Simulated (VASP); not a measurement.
A run of VASP 6.6.1:

File INCAR:

```
SYSTEM = Nb3Sb
PREC     = Accurate       ! precision mode
ENCUT    = 520            ! plane-wave cutoff, eV
EDIFF    = 1E-6           ! SCF threshold, eV
ISMEAR   = 0              ! smearing method
SIGMA    = 0.1            ! smearing width, eV
LREAL    = .False.        ! projectors in reciprocal space
LASPH    = .True.         ! aspherical terms in the spheres
NELM     = 100            ! most SCF steps
ALGO     = Normal         ! electronic algorithm
ISIF     = 2              ! what is computed and relaxed
LWAVE    = .False.        ! write WAVECAR
LCHARG   = .False.        ! write CHGCAR
GGA      = PS             ! functional
NBANDS   = 54             ! bands
```

File KPOINTS:

```
Automatic mesh
0
Gamma
  3 3 3
  0 0 0
```

The input POSCAR:

```
Nb3Sb
1.0
    5.2008569300      0.0000000000      0.0000000000
    0.0000000000      5.2008569300      0.0000000000
    0.0000000000      0.0000000000      5.2008569300
Nb Sb
6 2
Direct
    0.2461140572      0.0048626602      0.4957763758
    0.5007370968      0.7539392167     -0.0021225348
    0.7485308772      0.0014803330      0.5052623126
    0.5040057889      0.2565198424      0.0003851288
   -0.0027866562      0.5030649824      0.7479254001
   -0.0018075867      0.4935828912      0.2558216882
    0.0022311708     -0.0059530574      0.0015697413
    0.5017415467      0.4956902362      0.4961042064
```

Potentials or basis: VASP PAW PBE potentials, release 64 (Nb_sv, Sb).

The run is started by

```bash
$ cat potpaw_PBE.64/Nb_sv/POTCAR potpaw_PBE.64/Sb/POTCAR > POTCAR
$ mpirun -np 1 vasp_std > vasp.out
```

Hardware: 1 thread of Intel(R) Xeon(R) Platinum 8488C (Sapphire Rapids), on a shared host.

**Question.** How long does it take, and how much memory?

**Answer.** It took 90 s on 1 thread of Intel(R) Xeon(R) Platinum 8488C (Sapphire Rapids), with other jobs on the host, peak memory 0.28 GiB. Counts: scf iterations 16, k points 14.
